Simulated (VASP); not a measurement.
# NaI (Fm-3m) in VASP: a series of runs

The runs below take NaI through single point, with PBEsol, r2SCAN.

Program: VASP 6.6.1. These are calculated values, not measurements. Logs are shortened: lines on timing, memory, paths and dates and some standing lists are left out, and cuts for length are marked.

**1. Starting point**

The structure is cubic, space group Fm-3m (No. 225). The conventional cell has a = 6.473 Å, b = 6.473 Å, c = 6.473 Å, α = 90.00°, β = 90.00°, γ = 90.00°. Na (site symmetry m-3m) is surrounded by 6 I at 3.24 Å. Around I (site symmetry m-3m) lie 6 Na at 3.24 Å.

**2. Single point, PBEsol**

Contents of INCAR:

```
ALGO     = Normal         # electronic algorithm
EDIFF    = 1E-7           # SCF threshold, eV
ENCUT    = 520            # plane-wave cutoff, eV
GGA      = PS             # functional
ISIF     = 2              # what is computed and relaxed
ISMEAR   = 0              # smearing method
LASPH    = T              # aspherical terms in the spheres
LCHARG   = F              # write CHGCAR
LREAL    = F              # projectors in reciprocal space
LUSENCCL = F            
LWAVE    = F              # write WAVECAR
NBANDS   = 14             # bands
NELM     = 100            # most SCF steps
PREC     = Accurate       # precision mode
SIGMA    = 0.01           # smearing width, eV
```

Contents of KPOINTS:

```
k-points
0
Gamma
  6 6 6
```

Contents of POSCAR:

```
NaI
1.0
    0.0000000000      3.2364000000      3.2364000000
    3.2364000000      0.0000000000      3.2364000000
    3.2364000000      3.2364000000      0.0000000000
Na I
1 1
Direct
    0.0000000000      0.0000000000      0.0000000000
    0.5000000000      0.5000000000      0.5000000000
```

Potentials or basis: VASP PAW PBE potentials, release 64 (Na_pv, I).

The run is started by

```sh
$ cat potpaw_PBE.64/Na_pv/POTCAR potpaw_PBE.64/I/POTCAR > POTCAR
$ mpirun -np 1 vasp_std > vasp.out
```

OUTCAR:

```text
EDIFF = 1E-7
   ENCUT = 520
   GGA = PS
   ISIF = 2
   ISMEAR = 0
   LASPH = T
   LREAL = F
   NELM = 100
   PREC = Accurate

 ion  position               nearest neighbor table
   1  0.000  0.000  0.000-
   2  0.500  0.500  0.500-

  LATTYP: Found a face centered cubic cell.
 ALAT       =     6.4728000000

  Lattice vectors:

 A1 = (   0.0000000000,   3.2364000000,   3.2364000000)
 A2 = (   3.2364000000,   0.0000000000,   3.2364000000)
 A3 = (   3.2364000000,   3.2364000000,   0.0000000000)

Analysis of symmetry for initial positions (statically):
=====================================================================
 Subroutine PRICEL returns:
 Original cell was already a primitive cell.

 Routine SETGRP: Setting up the symmetry group for a
 face centered cubic supercell.

 Subroutine GETGRP returns: Found 48 space group operations
 (whereof 48 operations were pure point group operations)
 out of a pool of 48 trial point group operations.

The static configuration has the point symmetry O_h .

Analysis of symmetry for dynamics (positions and initial velocities):
=====================================================================
 Subroutine PRICEL returns:
 Original cell was already a primitive cell.

 Routine SETGRP: Setting up the symmetry group for a
 face centered cubic supercell.

 Subroutine GETGRP returns: Found 48 space group operations
 (whereof 48 operations were pure point group operations)
 out of a pool of 48 trial point group operations.

The dynamic configuration has the point symmetry O_h .

 Subroutine INISYM returns: Found 48 space group operations
 (whereof 48 operations are pure point group operations),
 and found     1 'primitive' translations

----------------------------------------------------------------------------------------

                                     Primitive cell

  volume of cell :      67.7980

  direct lattice vectors                    reciprocal lattice vectors
     0.000000000  3.236400000  3.236400000    -0.154492646  0.154492646  0.154492646
     3.236400000  0.000000000  3.236400000     0.154492646 -0.154492646  0.154492646
     3.236400000  3.236400000  0.000000000     0.154492646  0.154492646 -0.154492646

  length of vectors
     4.576960773  4.576960773  4.576960773     0.267589113  0.267589113  0.267589113

  position of ions in fractional coordinates (direct lattice)
     0.000000000  0.000000000  0.000000000
     0.500000000  0.500000000  0.500000000
[... 78 lines left out ...]
   PSTRESS=    0.0 pullay stress
   NELECT =      14.0000    total number of electrons
   NUPDOWN=      -1.0000    fix difference up-down
   EMIN   =  10.00;   EMAX   =-10.00  energy-range for DOS
   EFERMI =   0.00;   METHOD = LEGACY
   ISMEAR =     0;   SIGMA  =   0.01  broadening in eV -4-tet -1-fermi 0-gaus
   EFERMI_NEDOS =   21; number of points for ismear=-14 and -15
   IALGO  =     38    algorithm
   IMIX   =      4    mixing-type and parameters
     AMIX     =   0.40;   BMIX     =  1.00
     AMIX_MAG =   1.60;   BMIX_MAG =  1.00
  volume/ion in A,a.u.               =      33.90       228.76
  Fermi-wavevector in a.u.,A,eV,Ry     =   0.967636  1.828567 12.739397  0.936319
  Thomas-Fermi vector in A             =   2.097538
   LORBIT       =      0    0 simple, 1 ext, 2 COOP (PROOUT), +10 PAW based schemes
   GGA     = PS    functional components
   LHFCALC =     F    Hartree Fock is set to
   AEXX    =    0.0000 exact exchange contribution
   IVDW    =     0    specifies the selected vdW correction
   LEPSILON=     F    determine dielectric tensor
   LRPA    =     F    only Hartree local field effects (RPA)
 non-spin polarized calculation
 Gauss-broadening in eV      SIGMA  =   0.01
  energy-cutoff  :      520.00
  volume of cell :       67.80
 maximum number of plane-waves:      1853
 NGX is ok and might be reduce to    36
   NGX = 17   NGY = 17   NGZ = 17

 number of electron      13.9999993 magnetization

 Free energy of the ion-electron system (eV)
  ---------------------------------------------------
  ext. energy  EPLUGINS =         0.00000000
  ---------------------------------------------------
  free energy    TOTEN  =        -5.66668968 eV

  energy without entropy =       -5.66668968  energy(sigma->0) =       -5.66668968

 E-fermi :   0.8499     XC(G=0):  -7.8448

 val. band max:        0.7178000940   @ k =   0.0000   0.0000   0.0000
 cond. band min:       4.2236251653   @ k =   0.0000   0.0000   0.0000
 fundamental gap:      3.5058250713
 Fermi energy:         0.8499128495

 k-point     1 :       0.0000    0.0000    0.0000
  band No.  band energies     occupation
      1     -21.5277      2.00000
      2     -21.5277      2.00000
      3     -21.5277      2.00000
      4     -10.3390      2.00000
      5       0.7178      2.00000
      6       0.7178      2.00000
      7       0.7178      2.00000
      8       4.2236      0.00000
      9       8.5632      0.00000
     10       8.5632      0.00000
     11       8.5632      0.00000
     12      10.4343      0.00000
     13      10.4343      0.00000
     14      10.9540      0.00000
[... 241 lines left out ...]
      1     -21.5313      2.00000
      2     -21.5300      2.00000
      3     -21.5296      2.00000
      4      -9.9387      2.00000
      5      -0.9843      2.00000
      6      -0.4085      2.00000
      7      -0.1843      2.00000
      8       6.0289      0.00000
      9       7.0936      0.00000
     10       9.1562      0.00000
     11       9.2606      0.00000
     12      12.2185      0.00000
     13      13.0782      0.00000
     14      13.3056      0.00000

------------------------ aborting loop because EDIFF is reached ----------------------------------------

  FORCE on cell =-STRESS in cart. coord.  units (eV):
  Direction    XX          YY          ZZ          XY          YZ          ZX
  --------------------------------------------------------------------------------------
  -------------------------------------------------------------------------------------
  Total       -0.2024216     -0.2024216     -0.2024216      0.0000000      0.0000000      0.0000000
  in kB       -4.7835559     -4.7835559     -4.7835559      0.0000000      0.0000000      0.0000000
  external PRESSURE =      -4.7835559 kB  Pullay stress =       0.0000000 kB

 VOLUME and BASIS-vectors are now :
 -----------------------------------------------------------------------------
  energy-cutoff  :      520.00
  volume of cell :       67.80
      direct lattice vectors                 reciprocal lattice vectors
     0.000000000  3.236400000  3.236400000    -0.154492646  0.154492646  0.154492646
     3.236400000  0.000000000  3.236400000     0.154492646 -0.154492646  0.154492646
     3.236400000  3.236400000  0.000000000     0.154492646  0.154492646 -0.154492646

 POSITION                                       TOTAL-FORCE (eV/Angst)
 -----------------------------------------------------------------------------------
      0.00000      0.00000      0.00000         0.000000     -0.000000      0.000000
      3.23640      3.23640      3.23640         0.000000      0.000000     -0.000000
 -----------------------------------------------------------------------------------
    total drift:                                0.000000      0.000000      0.000000

  FREE ENERGIE OF THE ION-ELECTRON SYSTEM (eV)
  ---------------------------------------------------
  free  energy   TOTEN  =        -5.6666896789 eV

  energy  without entropy=       -5.6666896789  energy(sigma->0) =       -5.66668968
```

OSZICAR:

```text
N       E                     dE             d eps       ncg     rms          rms(c)
DAV:   1     0.838907866294E+02    0.83891E+02   -0.64180E+03   448   0.870E+02
DAV:   2     0.122264480864E+01   -0.82668E+02   -0.76223E+02   460   0.225E+02
DAV:   3    -0.556821758512E+01   -0.67909E+01   -0.67442E+01   592   0.619E+01
DAV:   4    -0.573229096849E+01   -0.16407E+00   -0.16404E+00   518   0.962E+00
DAV:   5    -0.573699084673E+01   -0.46999E-02   -0.46998E-02   626   0.166E+00    0.140E+00
DAV:   6    -0.567615541375E+01    0.60835E-01   -0.67819E-02   532   0.192E+00    0.906E-01
DAV:   7    -0.566569744727E+01    0.10458E-01   -0.54483E-02   586   0.142E+00    0.526E-01
DAV:   8    -0.566671092855E+01   -0.10135E-02   -0.34060E-03   532   0.556E-01    0.731E-02
DAV:   9    -0.566668352827E+01    0.27400E-04   -0.10869E-04   568   0.116E-01    0.239E-02
DAV:  10    -0.566668908337E+01   -0.55551E-05   -0.20645E-05   568   0.486E-02    0.548E-03
DAV:  11    -0.566668958265E+01   -0.49928E-06   -0.24981E-06   580   0.158E-02    0.210E-03
DAV:  12    -0.566668969172E+01   -0.10907E-06   -0.32839E-07   532   0.375E-03    0.779E-04
DAV:  13    -0.566668967889E+01    0.12829E-07   -0.10678E-08   338   0.764E-04
   1 F= -.56666897E+01 E0= -.56666897E+01  d E =-.123802E-79
```

stdout:

```text
Offloading initialized ...    1 GPUs detected
 POSCAR found type information on POSCAR NaI
 POSCAR found :  2 types and       2 ions
 scaLAPACK will be used selectively (only on CPU)
 -----------------------------------------------------------------------------
|                                                                             |
|                                                                             |
|     You enforced a specific xc type in the INCAR file but a different       |
|     I HOPE YOU KNOW WHAT YOU ARE DOING!                                     |
|                                                                             |
 -----------------------------------------------------------------------------

 LDA part: xc-table for (Slater+PW92), standard interpolation
 POSCAR, INCAR and KPOINTS ok, starting setup
 FFT: planning ... GRIDC
 FFT: planning ... GRID_SOFT
 FFT: planning ... GRID
 WAVECAR not read
 entering main loop
```

Run time: 17 s. Hardware: 1 × NVIDIA H100 80GB with 1 thread of AMD EPYC 7R13 (Zen 3), shared host; peak memory 1.3 GiB.

What came out:

```
Free energy            : -5.6667 eV
Pressure               : -0.5 GPa
Band gap on the k mesh : 3.51 eV, direct
```

Caveat: the PAW data sets were made with another functional, which shifts forces and pressure a little; spin-orbit coupling is left out, which moves the levels of the heavy elements.

**3. Single point, r2SCAN**

POSCAR is that of step 2.

Contents of INCAR.step1:

```
PREC = Accurate
ENCUT = 520
ISMEAR = 0
SIGMA = 0.01
LREAL = F
LASPH = T
NELM = 80
NBANDS = 14
GGA = PE
ALGO = Normal
EDIFF = 1E-4
LWAVE = T
LCHARG = F
LUSENCCL = F
```

Contents of INCAR.step2:

```
PREC = Accurate
ENCUT = 520
EDIFF = 1E-7
ISMEAR = 0
SIGMA = 0.01
LREAL = F
LASPH = T
NELM = 80
ALGO = Normal
ISIF = 2
LWAVE = F
LCHARG = F
METAGGA = R2SCAN
LMIXTAU = T
NBANDS = 14
ISTART = 1
LUSENCCL = F
```

Contents of KPOINTS:

```
Automatic mesh
0
Gamma
  6 6 6
```

Potentials or basis: VASP PAW PBE potentials, release 64 (Na_pv, I).

The run is started by

```sh
$ cat potpaw_PBE.64/Na_pv/POTCAR potpaw_PBE.64/I/POTCAR > POTCAR
$ cp INCAR.step1 INCAR
$ mpirun -np 1 vasp_std > vasp.out
$ cp INCAR.step2 INCAR
$ mpirun -np 1 vasp_std > vasp.out
```

Wall time 36 s (1 × NVIDIA H100 80GB with 1 thread of AMD EPYC 7R13 (Zen 3), shared host); peak memory 1.3 GiB.

The run converged. Its results:

```yaml
Free_energy: -31.0854 eV
Pressure: -0.2 GPa
Band_gap_on_the_k_mesh: 4.44 eV, direct
```

Levels at points of the mesh, in eV from the valence-band top:
| k point | band 5 | band 6 | band 7 | band 8 | band 9 | band 10 |
| --- | --- | --- | --- | --- | --- | --- |
| (0.00, 0.00, 0.00) | 0.00 | 0.00 | 0.00 | 4.44 | 8.47 | 8.47 |
| (0.50, 0.00, 0.00) | -2.18 | -0.30 | -0.30 | 5.69 | 8.07 | 8.07 |
| (0.50, 0.50, 0.00) | -1.93 | -0.76 | -0.76 | 5.23 | 6.02 | 10.73 |

Caveat: the PAW data sets were made with another functional, which shifts forces and pressure a little; spin-orbit coupling is left out, which moves the levels of the heavy elements. r2SCAN opens gaps a little over a GGA but as a rule still falls short of measured ones.
